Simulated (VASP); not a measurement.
# VRu (Pm-3m) in VASP: relaxation of cell and atoms with PBEsol

Aim: the relaxation of cell and atoms of VRu with PBEsol.

Everything below comes from runs of VASP 6.6.1. Logs are shortened: lines on timing, memory, paths and dates and some standing lists are left out, and cuts for length are marked.

### 1 The cell of the first run

It takes space group Pm-3m (No. 221, cubic). Conventional cell: a = 2.990 Å, b = 2.990 Å, c = 2.990 Å, α = 90.00°, β = 90.00°, γ = 90.00°. V (site symmetry m-3m) has 8 Ru at 2.59 Å and 6 V at 2.99 Å within 3.4 Å. Within 3.4 Å of Ru (site symmetry m-3m) lie 8 V at 2.59 Å and 6 Ru at 2.99 Å.

### 2 Relaxation of cell and atoms, PBEsol, collinear spin, ferromagnetic start, target pressure 10 GPa, at which the enthalpy is minimised

Input file INCAR:

```
SYSTEM = VRu
PREC     = Accurate       ! precision mode
ENCUT    = 600            ! plane-wave cutoff, eV
EDIFF    = 1E-6           ! SCF threshold, eV
ISMEAR   = -1             ! smearing method
SIGMA    = 0.1            ! smearing width, eV
LREAL    = .FALSE.        ! projectors in reciprocal space
LASPH    = .TRUE.         ! aspherical terms in the spheres
NELM     = 150            ! most SCF steps
ALGO     = Normal         ! electronic algorithm
ISIF     = 3              ! what is computed and relaxed
LWAVE    = .FALSE.        ! write WAVECAR
LCHARG   = .FALSE.        ! write CHGCAR
ISPIN    = 2              ! spin polarisation
MAGMOM   = 1.5 0          ! initial moments
LORBIT   = 11             ! projections on sites
LMAXMIX  = 4              ! l up to which the mixer works
GGA      = PS             ! functional
IBRION   = 2              ! ionic algorithm
NSW      = 80             ! ionic steps
EDIFFG   = -0.01          ! ionic threshold
PSTRESS  = 100.0
```

Input file KPOINTS:

```
Automatic mesh
0
G
  11 11 11
  0 0 0
```

Input file POSCAR:

```
VRu
1.0
    2.9900000000      0.0000000000      0.0000000000
    0.0000000000      2.9900000000      0.0000000000
    0.0000000000      0.0000000000      2.9900000000
V Ru
1 1
Direct
    0.5000000000      0.5000000000      0.5000000000
    0.0000000000      0.0000000000      0.0000000000
```

Potentials or basis: VASP PAW PBE potentials, release 64 (V_sv, Ru_pv).

Run with:

```console
cat potpaw_PBE.64/V_sv/POTCAR potpaw_PBE.64/Ru_pv/POTCAR > POTCAR
mpirun -np 1 vasp_std > vasp.out
```

OUTCAR:

```text
SYSTEM = VRu
   PREC = Accurate
   ENCUT = 600
   EDIFF = 1E-6
   ISMEAR = -1
   LREAL = .FALSE.
   LASPH = .TRUE.
   NELM = 150
   ISIF = 3
   ISPIN = 2
   LORBIT = 11
   GGA = PS
   IBRION = 2
   NSW = 80
   EDIFFG = -0.01
   PSTRESS = 100.0

 ion  position               nearest neighbor table
   1  0.500  0.500  0.500-   2 2.59   2 2.59   2 2.59   2 2.59   2 2.59   2 2.59   2 2.59   2 2.59

   2  0.000  0.000  0.000-   1 2.59   1 2.59   1 2.59   1 2.59   1 2.59   1 2.59   1 2.59   1 2.59

  LATTYP: Found a simple cubic cell.
 ALAT       =     2.9900000000

  Lattice vectors:

 A1 = (   2.9900000000,   0.0000000000,   0.0000000000)
 A2 = (   0.0000000000,   2.9900000000,   0.0000000000)
 A3 = (   0.0000000000,   0.0000000000,   2.9900000000)

Analysis of symmetry for initial positions (statically):
=====================================================================
 Subroutine PRICEL returns:
 Original cell was already a primitive cell.

 Routine SETGRP: Setting up the symmetry group for a
 simple cubic supercell.

 Subroutine GETGRP returns: Found 48 space group operations
 (whereof 48 operations were pure point group operations)
 out of a pool of 48 trial point group operations.

The static configuration has the point symmetry O_h .

Analysis of symmetry for dynamics (positions and initial velocities):
=====================================================================
 Subroutine PRICEL returns:
 Original cell was already a primitive cell.

 Routine SETGRP: Setting up the symmetry group for a
 simple cubic supercell.

 Subroutine GETGRP returns: Found 48 space group operations
 (whereof 48 operations were pure point group operations)
 out of a pool of 48 trial point group operations.

The dynamic configuration has the point symmetry O_h .

Analysis of structural, dynamic, and magnetic symmetry:
=====================================================================
 Subroutine PRICEL returns:
 Original cell was already a primitive cell.

 Routine SETGRP: Setting up the symmetry group for a
 simple cubic supercell.

 Subroutine GETGRP returns: Found 48 space group operations
 (whereof 48 operations were pure point group operations)
 out of a pool of 48 trial point group operations.

The overall configuration has the point symmetry O_h .

 Subroutine INISYM returns: Found 48 space group operations
 (whereof 48 operations are pure point group operations),
 and found     1 'primitive' translations

----------------------------------------------------------------------------------------

                                     Primitive cell

  volume of cell :      26.7309

  direct lattice vectors                    reciprocal lattice vectors
     2.990000000  0.000000000  0.000000000     0.334448161  0.000000000  0.000000000
     0.000000000  2.990000000  0.000000000     0.000000000  0.334448161  0.000000000
     0.000000000  0.000000000  2.990000000     0.000000000  0.000000000  0.334448161

  length of vectors
     2.990000000  2.990000000  2.990000000     0.334448161  0.334448161  0.334448161

  position of ions in fractional coordinates (direct lattice)
     0.500000000  0.500000000  0.500000000
     0.000000000  0.000000000  0.000000000

  ion indices of the primitive-cell ions
   primitive index   ion index
                 1           1
                 2           2

----------------------------------------------------------------------------------------

 KPOINTS: Automatic mesh

Automatic generation of k-mesh.
 Grid dimensions read from file:
 generate k-points for:   11   11   11

 Generating k-lattice:

  Cartesian coordinates                     Fractional coordinates (reciprocal lattice)
     0.030404378  0.000000000  0.000000000     0.090909091  0.000000000  0.000000000
     0.000000000  0.030404378  0.000000000     0.000000000  0.090909091  0.000000000
     0.000000000  0.000000000  0.030404378     0.000000000  0.000000000  0.090909091

  Length of vectors
     0.030404378  0.030404378  0.030404378

  Shift w.r.t. Gamma in fractional coordinates (k-lattice)
     0.000000000  0.000000000  0.000000000

 Subroutine IBZKPT returns following result:
 ===========================================

 Found     56 irreducible k-points:

 Following reciprocal coordinates:
            Coordinates               Weight
  0.000000  0.000000  0.000000      1.000000
  0.090909  0.000000  0.000000      6.000000
  0.181818  0.000000  0.000000      6.000000
  0.272727  0.000000  0.000000      6.000000
  0.363636  0.000000  0.000000      6.000000
  0.454545  0.000000  0.000000      6.000000
[... 16 lines left out ...]
  0.181818  0.090909  0.090909     24.000000
  0.272727  0.090909  0.090909     24.000000
 [... further k-points ...]
   k-points           NKPTS =     56   k-points in BZ     NKDIM =     56   number of bands    NBANDS=     18
   number of dos      NEDOS =    301   number of ions     NIONS =      2
   total plane-waves  NPLWV =  13824
   dimension x,y,z NGX =    24 NGY =   24 NGZ =   24
   dimension x,y,z NGXF=    48 NGYF=   48 NGZF=   48
   ions per type =               1   1
   NGX,Y,Z   is equivalent  to a cutoff of  13.34, 13.34, 13.34 a.u.
   NGXF,Y,Z  is equivalent  to a cutoff of  26.69, 26.69, 26.69 a.u.
 SYSTEM =  VRu
   PREC   = accura    normal or accurate (medium, high low for compatibility)
   ISTART =      0    job   : 0-new  1-cont  2-samecut
   ICHARG =      2    charge: 1-file 2-atom 10-const
   ISPIN  =      2    spin polarized calculation?
   LNONCOLLINEAR =      F non collinear calculations
   LSORBIT =      F    spin-orbit coupling
   LASPH  =      T    aspherical Exc in radial PAW
   ENCUT  =  600.0 eV  44.10 Ry    6.64 a.u.   5.97  5.97  5.97*2*pi/ulx,y,z
   NELM   =    150;   NELMIN=  2; NELMDL= -5     # of ELM steps
   EDIFF  = 0.1E-05   stopping-criterion for ELM
   LREAL  =      F    real-space projection
   EDIFFG = -.1E-01   stopping-criterion for IOM
   NSW    =     80    number of steps for IOM
   IBRION =      2    ionic relax: 0-MD 1-quasi-New 2-CG
   NFREE  =      1    steps in history (QN), initial steepest desc. (CG)
   ISIF   =      3    stress and relaxation
   ISYM   =      2    0-nonsym 1-usesym 2-fastsym
   POTIM  = 0.5000    time-step for ionic-motion
   TEBEG  =    0.0;   TEEND  =   0.0 temperature during run
   PSTRESS=  100.0 pullay stress
   NELECT =      27.0000    total number of electrons
   NUPDOWN=      -1.0000    fix difference up-down
   EMIN   =  10.00;   EMAX   =-10.00  energy-range for DOS
   EFERMI =   0.00;   METHOD = LEGACY
   ISMEAR =    -1;   SIGMA  =   0.10  broadening in eV -4-tet -1-fermi 0-gaus
   EFERMI_NEDOS =   21; number of points for ismear=-14 and -15
   IALGO  =     38    algorithm
   IMIX   =      4    mixing-type and parameters
     AMIX     =   0.40;   BMIX     =  1.00
     AMIX_MAG =   1.60;   BMIX_MAG =  1.00
  volume/ion in A,a.u.               =      13.37        90.19
  Fermi-wavevector in a.u.,A,eV,Ry     =   1.642574  3.104014 36.709182  2.698049
  Thomas-Fermi vector in A             =   2.732853
   LORBIT       =     11    0 simple, 1 ext, 2 COOP (PROOUT), +10 PAW based schemes
   GGA     = PS    functional components
   LHFCALC =     F    Hartree Fock is set to
   AEXX    =    0.0000 exact exchange contribution
   IVDW    =     0    specifies the selected vdW correction
   LEPSILON=     F    determine dielectric tensor
   LRPA    =     F    only Hartree local field effects (RPA)
 conjugate gradient relaxation of ions
 spin polarized calculation
  energy-cutoff  :      600.00
  volume of cell :       26.73
 maximum number of plane-waves:       912
 NGX is ok and might be reduce to    24
   NGX = 11   NGY = 11   NGZ = 11

--------------------------------------- Ionic step        1  -------------------------------------------

 number of electron      26.9999991 magnetization       0.0005639

 number of electron      26.9999991 magnetization      -0.0000217

 Free energy of the ion-electron system (eV)
  ---------------------------------------------------
  ext. energy  EPLUGINS =         0.00000000
  ---------------------------------------------------
  free energy    TOTEN  =       -20.28007639 eV

  energy without entropy =      -20.17897299  energy(sigma->0) =      -20.22952469

------------------------ aborting loop because EDIFF is reached ----------------------------------------

  FORCE on cell =-STRESS in cart. coord.  units (eV):
  Direction    XX          YY          ZZ          XY          YZ          ZX
  --------------------------------------------------------------------------------------
  -------------------------------------------------------------------------------------
  Total       -0.7705264     -0.7705264     -0.7705264      0.0000000      0.0000000      0.0000000
  in kB      -46.1832572    -46.1832572    -46.1832572      0.0000000      0.0000000      0.0000000
  external PRESSURE =    -146.1832572 kB  Pullay stress =     100.0000000 kB
[... 221 lines left out ...]
 number of electron      27.0000011 magnetization       0.0000004

 number of electron      27.0000011 magnetization      -0.0000003

 Free energy of the ion-electron system (eV)
  ---------------------------------------------------
  ext. energy  EPLUGINS =         0.00000000
  ---------------------------------------------------
  free energy    TOTEN  =       -20.26034459 eV

  energy without entropy =      -20.16683797  energy(sigma->0) =      -20.21359128

 E-fermi :  12.8416     XC(G=0): -14.0609

 val. band max:       12.8344260950   @ k =   0.4545   0.4545   0.0909
 cond. band min:      12.8556617321   @ k =   0.3636   0.2727   0.0909
 fundamental gap:      0.0212356371
 Fermi energy:        12.8415925105

 spin component 1

 k-point     1 :       0.0000    0.0000    0.0000
  band No.  band energies     occupation
      1     -51.7163      1.00000
      2     -30.4073      1.00000
      3     -30.4073      1.00000
      4     -30.4073      1.00000
      5     -25.5452      1.00000
      6     -25.5452      1.00000
[... 481 lines left out ...]
      5     -25.6878      1.00000
      6     -25.5750      1.00000
[... 10 lines left out ...]
     17      13.9156      0.00002
     18      14.8696      0.00000

 [... further k-points ...]

 spin component 2

 k-point     1 :       0.0000    0.0000    0.0000
  band No.  band energies     occupation
      1     -51.7163      1.00000
      2     -30.4073      1.00000
      3     -30.4073      1.00000
      4     -30.4073      1.00000
      5     -25.5452      1.00000
      6     -25.5452      1.00000
[... 481 lines left out ...]
      5     -25.6878      1.00000
      6     -25.5750      1.00000
[... 10 lines left out ...]
     17      13.9156      0.00002
     18      14.8696      0.00000

 [... further k-points ...]
[... 5 lines left out ...]
  --------------------------------------------------------------------------------------
  -------------------------------------------------------------------------------------
  Total        1.5840325      1.5840325      1.5840325     -0.0000000     -0.0000000      0.0000000
  in kB       99.9626108     99.9626108     99.9626108     -0.0000000     -0.0000000      0.0000000
  external PRESSURE =      -0.0373892 kB  Pullay stress =     100.0000000 kB
[... 21 lines left out ...]
  energy  without entropy=      -20.1668379747  energy(sigma->0) =      -20.21359128

  enthalpy is  TOTEN    =       -18.6757195685 eV   P V=        1.5846250247

 reached required accuracy - stopping structural energy minimisation

 total charge

# of ion       s       p       d       tot
------------------------------------------
    1        2.351   6.293   3.073  11.716
    2        0.433   6.333   6.059  12.824
--------------------------------------------------
tot          2.783  12.626   9.132  24.541

 magnetization (x)

# of ion       s       p       d       tot
------------------------------------------
    1       -0.000  -0.000  -0.000  -0.000
    2        0.000   0.000   0.000   0.000
--------------------------------------------------
tot         -0.000  -0.000   0.000   0.000
```

Wall time 3.1 min (1 thread of Intel Xeon Platinum 8259CL at 2.50GHz (Skylake/Cascade Lake), shared host); peak memory 0.2 GiB.

Results:

```
Free energy                                                : -20.2603 eV
Relaxed volume                                             : 12.69 Å³/atom
Relaxed cell                                               : a = 2.939 Å, b = 2.939 Å, c = 2.939 Å, α = 90.00°, β = 90.00°, γ = 90.00°
Space group after relaxing (to 0.1 Å)                      : Pm-3m (No. 221)
Energy change on relaxing (the run minimises the enthalpy) : +9.9 meV/atom
Ionic steps                                                : 7
Pressure after relaxing                                    : 10.0 GPa
Net moment                                                 : 0.00 μB per cell
Valence electrons inside the program's atomic spheres      : V 11.72; Ru 12.82
```

Step by step:
| step | energy change (eV) | largest force (eV/Å) | pressure (GPa) | volume (Å³) |
| --- | --- | --- | --- | --- |
| 1 | 0.0000 | 0.0000 | -4.62 | 26.73 |
| 2 | 0.6862 | 0.0000 | 64.71 | 22.29 |
| 3 | 0.0157 | 0.0000 | 9.17 | 25.46 |
| 4 | 0.0191 | 0.0000 | 9.85 | 25.40 |
| 5 | 0.0207 | 0.0000 | 10.20 | 25.37 |
| 6 | 0.0177 | 0.0000 | 9.63 | 25.42 |
| 7 | 0.0197 | 0.0000 | 10.00 | 25.39 |

Final structure:
```
CELL_PARAMETERS angstrom
2.93909 0.00000 0.00000
0.00000 2.93909 0.00000
0.00000 0.00000 2.93909
ATOMIC_POSITIONS crystal
V 0.50000 0.50000 0.50000
Ru 0.00000 0.00000 0.00000
```

Caveat: the cell is relaxed towards a set pressure, so the run minimises the enthalpy, not the energy; the moments typed at the start vanished in this run; the PAW data sets were made with another functional, which shifts forces and pressure a little.
